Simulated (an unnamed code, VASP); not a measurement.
**In in two plane-wave programs**

Aim: how closely do two programs agree when they are given the same cell, functional and k mesh? Of the first pair: The cell is taken from a series of runs on this material, whose earlier steps may have relaxed, scaled, displaced or heated it; both programs get it as it stands.

Program: the unnamed code. Level of theory: plane waves, with VASP 6.6.1 beside it; PBE with D4 and RPBE. Results are calculated unless marked as measured.

### 1. The structure

The structure is tetragonal, space group I4/mmm (No. 139). Conventional cell: a = 3.251 Å, b = 3.251 Å, c = 4.947 Å, α = 90.00°, β = 90.00°, γ = 90.00°. Nearest to In lie 12 In at 3.25 to 3.38 Å.

Structure file:

```cif
data_structure
_symmetry_space_group_name_H-M 'I4/mmm'
_symmetry_Int_Tables_number 139
_cell_length_a 3.2509
_cell_length_b 3.2509
_cell_length_c 4.9474
_cell_angle_alpha 90.000
_cell_angle_beta 90.000
_cell_angle_gamma 90.000
_cell_volume 52.29
loop_
_atom_site_label
_atom_site_type_symbol
_atom_site_symmetry_multiplicity
_atom_site_Wyckoff_symbol
_atom_site_fract_x
_atom_site_fract_y
_atom_site_fract_z
_atom_site_occupancy
In1 In 2 a 0.00000 0.00000 0.00000 1
```

### 2. VASP: relaxation of cell and atoms, PBE with D4

The relaxed volume is the usual yardstick between codes: in a stiff, nearly cubic crystal its relative difference is about their pressure difference at one cell divided by the bulk modulus.

Lines of VASP's logs that name or quote its potential files are left out.

Input file INCAR:

```
SYSTEM = In
PREC = Accurate
ENCUT = 500
EDIFF = 1E-07
NELM = 120
ISMEAR = -1
SIGMA = 0.05
LREAL = .FALSE.
ALGO = Normal
GGA = PE
IVDW = 13
NBANDS = 12
LORBIT = 11
LWAVE = .FALSE.
LCHARG = .FALSE.
ISIF = 3
IBRION = 2
NSW = 80
EDIFFG = -0.005
LASPH = .TRUE.
GGA_COMPAT = .FALSE.
NELMIN = 4
```

Input file POSCAR:

```
In
1.0
   -1.6254700000      1.6254700000      2.4737000000
    1.6254700000     -1.6254700000      2.4737000000
    1.6254700000      1.6254700000     -2.4737000000
In
1
Direct
    0.0000000000      0.0000000000      0.0000000000
```

Input file KPOINTS:

```
Automatic mesh
0
Gamma
14 14 14
0 0 0
```

The projector-augmented-wave data sets are In_d (PBE family, release 64).

Launch:

```bash
> mpirun -np 1 vasp_std
```

Numbers of over 12 decimals in the logs are rounded to 6 here.

The log of the run:

```text
[banner, memory and clock lines left out]
running    1 mpi-ranks, on    1 nodes
 distrk:  each k-point on    1 cores,    1 groups
 distr:  one band on    1 cores,    1 groups

 POSCAR found type information on POSCAR In
 POSCAR found :  1 types and       1 ions
 LDA part: xc-table for (Slater+PW92), standard interpolation
 POSCAR, INCAR and KPOINTS ok, starting setup
 FFT: planning ... GRIDC
 FFT: planning ... GRID_SOFT
 FFT: planning ... GRID
 WAVECAR not read
 entering main loop
       N       E                     dE             d eps       ncg     rms          rms(c)
DAV:   1     0.779248630793E+02    0.77925E+02   -0.61024E+03  5928   0.131E+03
DAV:   2     0.119422206599E+01   -0.76731E+02   -0.74756E+02  6140   0.292E+02
DAV:   3    -0.249652745617E+01   -0.36907E+01   -0.36807E+01  7000   0.643E+01
DAV:   4    -0.257957326744E+01   -0.83046E-01   -0.83023E-01  7488   0.970E+00
DAV:   5    -0.258318321264E+01   -0.36099E-02   -0.36098E-02  8100   0.177E+00    0.230E+00
DAV:   6    -0.256015668024E+01    0.23027E-01   -0.36656E-02  7420   0.392E+00    0.115E+00
DAV:   7    -0.255568576890E+01    0.44709E-02   -0.11545E-02  7660   0.204E+00    0.258E-01
DAV:   8    -0.255541377096E+01    0.27200E-03   -0.91190E-04  8192   0.501E-01    0.333E-02
DAV:   9    -0.255542041604E+01   -0.66451E-05   -0.12413E-05  8208   0.477E-02    0.154E-02
DAV:  10    -0.255542119572E+01   -0.77968E-06   -0.12906E-06  6696   0.118E-02    0.169E-03
DAV:  11    -0.255542118918E+01    0.65331E-08   -0.38512E-08  5140   0.191E-03
   1 F= -.29132243E+01 E0= -.29115259E+01  d E =-.291322E+01
[...]
2 F= -.29133445E+01 E0= -.29116970E+01  d E =-.120181E-03
[...]
3 F= -.29133516E+01 E0= -.29117196E+01  d E =-.127308E-03
[...]
4 F= -.29133978E+01 E0= -.29118042E+01  d E =-.461609E-04
[...]
5 F= -.29134287E+01 E0= -.29118774E+01  d E =-.771196E-04
 curvature:  -1.69 expect dE=-0.662E-05 dE for cont linesearch -0.270E-05
 ZBRENT: extrapolating
 opt :   2.9564  next Energy=    -2.913432 (dE=-0.800E-04)
 bond charge predicted
       N       E                     dE             d eps       ncg     rms          rms(c)
DAV:   1    -0.255408430448E+01   -0.15609E-03   -0.30072E-03  7456   0.547E-01    0.509E-02
DAV:   2    -0.255403130188E+01    0.53003E-04   -0.84175E-05  7916   0.184E-01    0.318E-02
DAV:   3    -0.255400020050E+01    0.31101E-04   -0.31572E-05  8124   0.150E-01    0.865E-03
DAV:   4    -0.255400012762E+01    0.72873E-07   -0.38604E-06  7276   0.208E-02    0.741E-03
DAV:   5    -0.255399996043E+01    0.16719E-06   -0.21457E-07  5068   0.824E-03    0.777E-04
DAV:   6    -0.255399998839E+01   -0.27957E-07   -0.22592E-08  3212   0.230E-03
   6 F= -.29134321E+01 E0= -.29118961E+01  d E =-.805469E-04
 curvature:  -1.80 expect dE=-0.176E-05 dE for cont linesearch -0.385E-08
 trial: gam=-0.04618 g(F)=  0.300E-60 g(S)=  0.976E-06 ort = 0.371E-06 (trialstep = 0.144E+01)
 search vector abs. value=  0.108E-05
 reached required accuracy - stopping structural energy minimisation
```

Hardware: 1 MPI rank of Intel Xeon Platinum 8375C at 2.90GHz (Ice Lake), shared host.

From OUTCAR (step 2):

```text
ion  position               nearest neighbor table
   1  0.000  0.000  0.000-

  LATTYP: Found a body centered tetragonal cell.
 ALAT       =     3.2509400000
 C/A-ratio  =     1.5218367611

 Subroutine GETGRP returns: Found 16 space group operations
 (whereof 16 operations were pure point group operations)

The static configuration has the point symmetry D_4h.

 Found    244 irreducible k-points:

   k-points           NKPTS =    244   k-points in BZ     NKDIM =    244   number of bands    NBANDS=     12

   dimension x,y,z NGX =    28 NGY =   28 NGZ =   28
   dimension x,y,z NGXF=    56 NGYF=   56 NGZF=   56

   ENCUT  =  500.0 eV  36.75 Ry    6.06 a.u.   6.16  6.16  6.16*2*pi/ulx,y,z

   NELECT =      13.0000    total number of electrons

 k-points in reciprocal lattice and weights: Automatic mesh
   0.00000000  0.00000000  0.00000000       0.000
   0.07142857  0.00000000  0.00000000       0.003
   0.14285714  0.00000000 -0.00000000       0.003
   0.21428571  0.00000000 -0.00000000       0.003
   0.28571429  0.00000000  0.00000000       0.003
   0.35714286  0.00000000 -0.00000000       0.003
   0.42857143  0.00000000 -0.00000000       0.003
   0.50000000  0.00000000  0.00000000       0.001
   0.07142857  0.07142857 -0.00000000       0.003
[...]
-0.42857143 -0.42857143  0.42857143       0.001
   0.50000000  0.50000000  0.50000000       0.000

 average (electrostatic) potential at core
       1 -93.7514

 E-fermi :   7.6224

 k-point     1 :       0.0000    0.0000    0.0000
  band No.  band energies     occupation
    ...
      2      -7.0206      2.00000
      3      -7.0206      2.00000
      4      -6.9511      2.00000
      5      -6.8302      2.00000
      6      -1.9981      2.00000
      7      18.1747      0.00000
      8      18.1747      0.00000
      9      18.3628      0.00000
     10      19.1879      0.00000
     11      21.5859      0.00000
    ...

 k-point     2 :       0.0714    0.0000    0.0000
  band No.  band energies     occupation
    ...
      2      -7.0216      2.00000
      3      -7.0126      2.00000
      4      -6.9492      2.00000
      5      -6.8337      2.00000
      6      -1.8857      2.00000
      7      16.8162      0.00000
      8      18.0037      0.00000
      9      18.0401      0.00000
     10      19.0241      0.00000
     11      21.9229      0.00000
    ...

 k-point     3 :       0.1429    0.0000   -0.0000
  band No.  band energies     occupation
    ...
      2      -7.0280      2.00000
      3      -6.9927      2.00000
      4      -6.9350      2.00000
      5      -6.8409      2.00000
      6      -1.5458      2.00000
      7      14.3872      0.00000
      8      17.3416      0.00000
      9      17.7414      0.00000
     10      18.9756      0.00000
     11      21.1115      0.00000
    ...

  DFT-D4 for vdW energy calculation

  Edisp (eV):   -0.35943

  Total       0.00272     0.00272     0.00233     0.00000     0.00000     0.00000
  in kB       0.16749     0.16749     0.14355     0.00000     0.00000     0.00000
  external pressure =        0.16 kB  Pullay stress =        0.00 kB

  energy-cutoff  :      500.00
  volume of cell :       26.02
      direct lattice vectors                 reciprocal lattice vectors
    -1.618046314  1.618046314  2.484782490     0.000000000  0.309014641  0.201224857
     1.618046314 -1.618046314  2.484782490     0.309014641  0.000000000  0.201224857
     1.618046314  1.618046314 -2.484782490     0.309014641  0.309014641  0.000000000

 POSITION                                       TOTAL-FORCE (eV/Angst)
 -----------------------------------------------------------------------------------
      0.00000      0.00000      0.00000         0.000000     -0.000000      0.000000
 -----------------------------------------------------------------------------------
    total drift:                               -0.000000     -0.000000     -0.000000

  FREE ENERGIE OF THE ION-ELECTRON SYSTEM (eV)
  ---------------------------------------------------
  free  energy   TOTEN  =        -2.9134321497 eV

  energy  without entropy=       -2.9103600968  energy(sigma->0) =       -2.91189612

 reached required accuracy - stopping structural energy minimisation

 total charge
# of ion       s       p       d       tot
------------------------------------------
    1        0.998   0.497   9.850  11.345

[... 3 further parts left out ...]
```

CONTCAR:

```
In
   1.00000000000000
    -1.6180463138671723    1.6180463138671723    2.4847824900048581
     1.6180463138671723   -1.6180463138671723    2.4847824900048581
     1.6180463138671723    1.6180463138671723   -2.4847824900048581
  In
     1
Direct
     0.0000000000000000    0.0000000000000000    0.0000000000000000
```

Dispersion corrections of this kind ignore metallic screening and tend to overbind metals.

### 3. The unnamed code: relaxation of cell and atoms, PBE with D4

The unnamed code runs on its default PAW (the set named soft_2) files.

The same cell, functional, mesh and smearing now go to the unnamed code, which takes its cutoff from its data sets.

Input file input.yaml:

```yaml
crystal:
  lattice:
    - [-1.62547, 1.62547, 2.4737]
    - [1.62547, -1.62547, 2.4737]
    - [1.62547, 1.62547, -2.4737]
  atoms:
    - { symbol: In, position: [0.0, 0.0, 0.0] }
kpoints:
  mp_grid: { grid: [14, 14, 14] }
scf:
  occupations: { method: fermi_dirac, width: 0.05 }
hamiltonian:
  xc: pbe
  pseudopotentials: { kind: paw }
  dispersion: d4
relax:
  f_tol: 0.01
  max_steps: 60
  cell: { stress_tol: 0.02 }
output:
  forces: true
  stress: true
```

Launch:

```bash
> dft run input.yaml --threads 4 --pin off --max-ram 8192MiB --backend cpu --events-out ev --progress --plain --runs-dir out
```

The log of the run:

```text
Engine: dft, aarch64-unknown-linux-gnu
Pseudopotentials: kind: paw
Pseudopotential: In, paw, valence charge 13, recommended cutoff 420 eV (normal), In.paw
Functional definition: PBE
  parameter kappa = 0.804
  parameter beta = 0.066725
  exchange = pbe_x(kappa = kappa, mu = beta*pi^2/3)
  correlation = pbe_c(beta = beta)
Crystal: 1 atoms, lattice volume = 26.144 Å³
Basis set: ecut = 420 eV, 533 PW (Γ), exchange–correlation on 48×48×48 points (8 copies of the dense FFT grid, shifted against one another)
Bands: 11, of which v1, the nominal top of the filled ones, is band 7 counted from 1 (6 counted from 0)
Symmetry: 16 space group operations
Space group: I4/mmm (ITA 139), of the structure as read, at distance tolerance 3.0e-5 Å
k-points: 244 of 2744
Non-local potential: In, projectors of the file, l = 0: 2, l = 1: 2, l = 2: 2, l = 3: 2
PAW form: soft (Blöchl's): semilocal exchange-correlation on the pseudo side does not see the compensation charge
PAW one-centre angular grid: In, 590 points (default); XC on 64 Gauss nodes
Initial density: superposition of atomic densities (neutral atoms: chi_scale 0, normalization atom), corrected by the library's trained network
Initial wavefunctions: pseudopotential atomic-orbital guess
Functional: x = pbe(κ = 0.804, μ = 0.219515), c = pbe(β = 0.066725)
SCF iter   1: F=—  HF=-5598.199692 eV  |F-HF|=—  |Δ(HF+E_count)|=         —  Δρ=1.03e-3  dr2=2.09e-4  ethr=1.77e-3  ⟨swp⟩=5.3  Hψ=16073  notcnv=0
preconditioner: auto → none  [metal: Δε(μ)=0.019 eV  Ē_g=19.727 eV  σ=0.050 eV  W_gap=0.10  n_scr=8 (ndim 8)  ℏωp=26.2 eV  f_vac=0.000  D(μ)=0.41/eV (n_scr^D=0)  sad-step TF]
SCF iter   2: F=—  HF=-5598.199274 eV  |F-HF|=—  |Δ(HF+E_count)|=   4.18e-4  Δρ=6.00e-4  dr2=9.87e-5  ethr=1.60e-6  ⟨swp⟩=2.1  Hψ=5897  notcnv=0
SCF iter   3: F=—  HF=-5598.199305 eV  |F-HF|=—  |Δ(HF+E_count)|=   3.13e-5  Δρ=4.60e-4  dr2=3.62e-5  ethr=7.59e-7  ⟨swp⟩=2.0  Hψ=4179  notcnv=0
SCF iter   4: F=—  HF=-5598.199285 eV  |F-HF|=—  |Δ(HF+E_count)|=   1.96e-5  Δρ=1.33e-4  dr2=2.84e-6  ethr=2.78e-7  ⟨swp⟩=2.3  Hψ=4100  notcnv=0
SCF iter   5: F=—  HF=-5598.199285 eV  |F-HF|=—  |Δ(HF+E_count)|=   3.85e-7  Δρ=1.26e-4  dr2=2.40e-6  ethr=2.19e-8  ⟨swp⟩=2.0  Hψ=4181  notcnv=0
SCF iter   6: F=—  HF=-5598.199284 eV  |F-HF|=—  |Δ(HF+E_count)|=   1.16e-6  Δρ=6.16e-5  dr2=5.65e-7  ethr=1.85e-8  ⟨swp⟩=2.0  Hψ=3875  notcnv=0
SCF iter   7: F=-5598.199283 eV  HF=-5598.199283 eV  |F-HF|=3.74e-8  |Δ(HF+E_count)|=   3.53e-7  Δρ=1.38e-5  dr2=2.84e-8  ethr=7.69e-10  ⟨swp⟩=3.6  Hψ=9646  notcnv=0
SCF 1 converged in 7 iterations: F = -5598.199283 eV  dr2 = 2.84e-8
  greatest PAW one-centre occupation: 0.981 electrons in one spin orbital (limit 2), on the In atom at site 0 (counted from 0), in its partial waves of l = 2
relax step   1: F+E_penalty+E_count = -5598.19928340 eV  Δ(F+E_penalty+E_count) = +0.000e0 eV  max|allowed force component| = 0.000e0 eV/Å  Δτ_max = 0.0000 Å  P = -0.153 GPa  Ω = 26.144 Å³  (7 SCF iters, dr2 threshold 1.00e-7 eV, accepted)
[...]
relax step   2: F+E_penalty+E_count = -5598.19943426 eV  Δ(F+E_penalty+E_count) = -1.509e-4 eV  max|allowed force component| = 0.000e0 eV/Å  Δτ_max = 0.0000 Å  P = -0.014 GPa  Ω = 26.056 Å³  energy of the carried Pulay correction = +2.440e-5 eV  (3 SCF iters, dr2 threshold 1.00e-7 eV, accepted)
[...]
relax step   3: F+E_penalty+E_count = -5598.19950521 eV  Δ(F+E_penalty+E_count) = -7.095e-5 eV  max|allowed force component| = 0.000e0 eV/Å  Δτ_max = 0.0000 Å  P = +0.037 GPa  Ω = 26.023 Å³  energy of the carried Pulay correction = +3.378e-5 eV  (4 SCF iters, dr2 threshold 3.28e-8 eV, accepted)
[...]
relax step   4: F+E_penalty+E_count = -5598.19950221 eV  Δ(F+E_penalty+E_count) = +3.002e-6 eV  max|allowed force component| = 0.000e0 eV/Å  Δτ_max = 0.0000 Å  P = +0.004 GPa  Ω = 26.043 Å³  energy of the carried Pulay correction = +2.805e-5 eV  (3 SCF iters, dr2 threshold 4.50e-9 eV, accepted)
[...]
relax step   5: F+E_penalty+E_count = -5598.19947388 eV  Δ(F+E_penalty+E_count) = +2.832e-5 eV  max|allowed force component| = 0.000e0 eV/Å  Δτ_max = 0.0000 Å  P = +0.004 GPa  Ω = 26.043 Å³  stress off target by 4.33e-3 GPa  SCF on the basis re-selected at this cell (its energy is not comparable with the rows above)  (4 SCF iters)
basis re-selected at this cell: Δ(F+E_penalty+E_count) = +2.832e-5 eV, ΔP = +0.000 GPa vs the last step (what re-selecting the basis moved, of the pressure what is left beyond the Pulay correction that the steps carried, after the strain that the cell walked since its last selection, with what the two solves' SCF thresholds leave and, on support functions, any second-order correction that the steps lacked; it is no measure of the basis error at this ecutwfc). This SCF's stress stands 4.33e-3 GPa from its target on what of the cell is left free (relax.cell.stress_tol is 2.00e-2 GPa) and its largest allowed force component is 0.00e0 eV/Å (relax.f_tol is 1.00e-2 eV/Å): [rest of the remark cut]
SCF converged after 4 iterations
Free energy (F): -5598.199474 eV
Harris-Foulkes:  -5598.199474 eV  (|F-HF|=2.73e-12)
Internal energy: -5598.196397 eV  (E = F + TS)
E sigma→0 (E₀):  -5598.197935 eV
Entropy (-TS):   -0.003077 eV (-3.077 meV/atom)
Fermi energy:    10.361088 eV
--- Per-component energies (eV) ---
  E_band       = -22.662103
  E_kinetic    = 241.482727
  E_local      = -1072.305121  (includes V_loc(G=0)·N_el)
  E_nonlocal   = 366.080569
  E_hartree    = 420.577903
  E_xc         = -216.081681
  E_vxc        = -100.096850  (∫ρ·V_xc dr)
  E_paw        = -4152.153776  (= ΣΔE_a)
  E_vpaw       = -298.979266  (= ΣTr[D̂ρ^β])
  E_aug_tail   = 0.000025  (compensation charges beyond the density's cutoff)
  E_ewald      = -1185.437716
  E_disp       = -0.359327  (pairwise vdW)
  E_smearing   = -0.003077  (= −TS)
  E_closure    = 0.000000  (closes the sum)
  Σ components = -5598.199474   (vs F -5598.199474, Δ=0.00e0)
--- Forces (eV/Å), atoms counted from 1 ---
  atom   1  In     0.00000000     0.00000000     0.00000000
  max |Σ_I F_I| component: 4.93e-32 eV/Å
--- Stress (GPa, compression-positive) ---
        0.003194       0.000000       0.000000
        0.000000       0.003194       0.000000
        0.000000       0.000000       0.004335
  P = ⅓ Tr σ = 0.0036 GPa (0.036 kbar)
--- Relaxed structure (4 steps of the walk, 4 accepted, 1 SCFs on fresh bases) ---
  F+E_penalty+E_count = -5598.19947388 eV   max|allowed force component| = 0.000e0 eV/Å   (the final SCF, on the basis selected at the relaxed cell)
  cell:  # Å, volume = 26.0433 Å³
    - [-1.618516, 1.618516, 2.485437]
    - [1.618516, -1.618516, 2.485437]
    - [1.618516, 1.618516, -2.485437]
  atoms:
    - { symbol: In, position: [0.0, 0.0, 0.0] }
```

Wall time 4.6 s (4 threads of Arm Neoverse V1, shared host); peak memory 0.38 GiB.

### 4. Comparison

Known differences besides the potentials themselves: the cutoff is 420 eV in the unnamed code and 500 eV in VASP; the unnamed code adds a Pulay correction to the stress that steers its cell, VASP none. Total energies have different zeros and are not compared.

Both answers:

```tsv
quantity	unnamed code	VASP	difference
volume (Å³)	26.04	26.02	+0.08 %
edge a after relaxation, in the typed setting (Å)	3.379	3.378	+0.03 %
```

(Continued in part 2 of 2.)

[Lines on the potential files, build, host, timing and source positions are cut from VASP's logs without a mark.]

[Logs are printed without paths, hosts, clocks, repeated set-up lines and the standing remarks that a program may print on its own settings, such as how far it seeks lower states.]

[Hosts, paths, dates, database ids (printed as entryN), source tags and the programs' standing remarks are cut or masked in the printed files.]

[VASP runs that did not converge can be left out without a line of their own.]
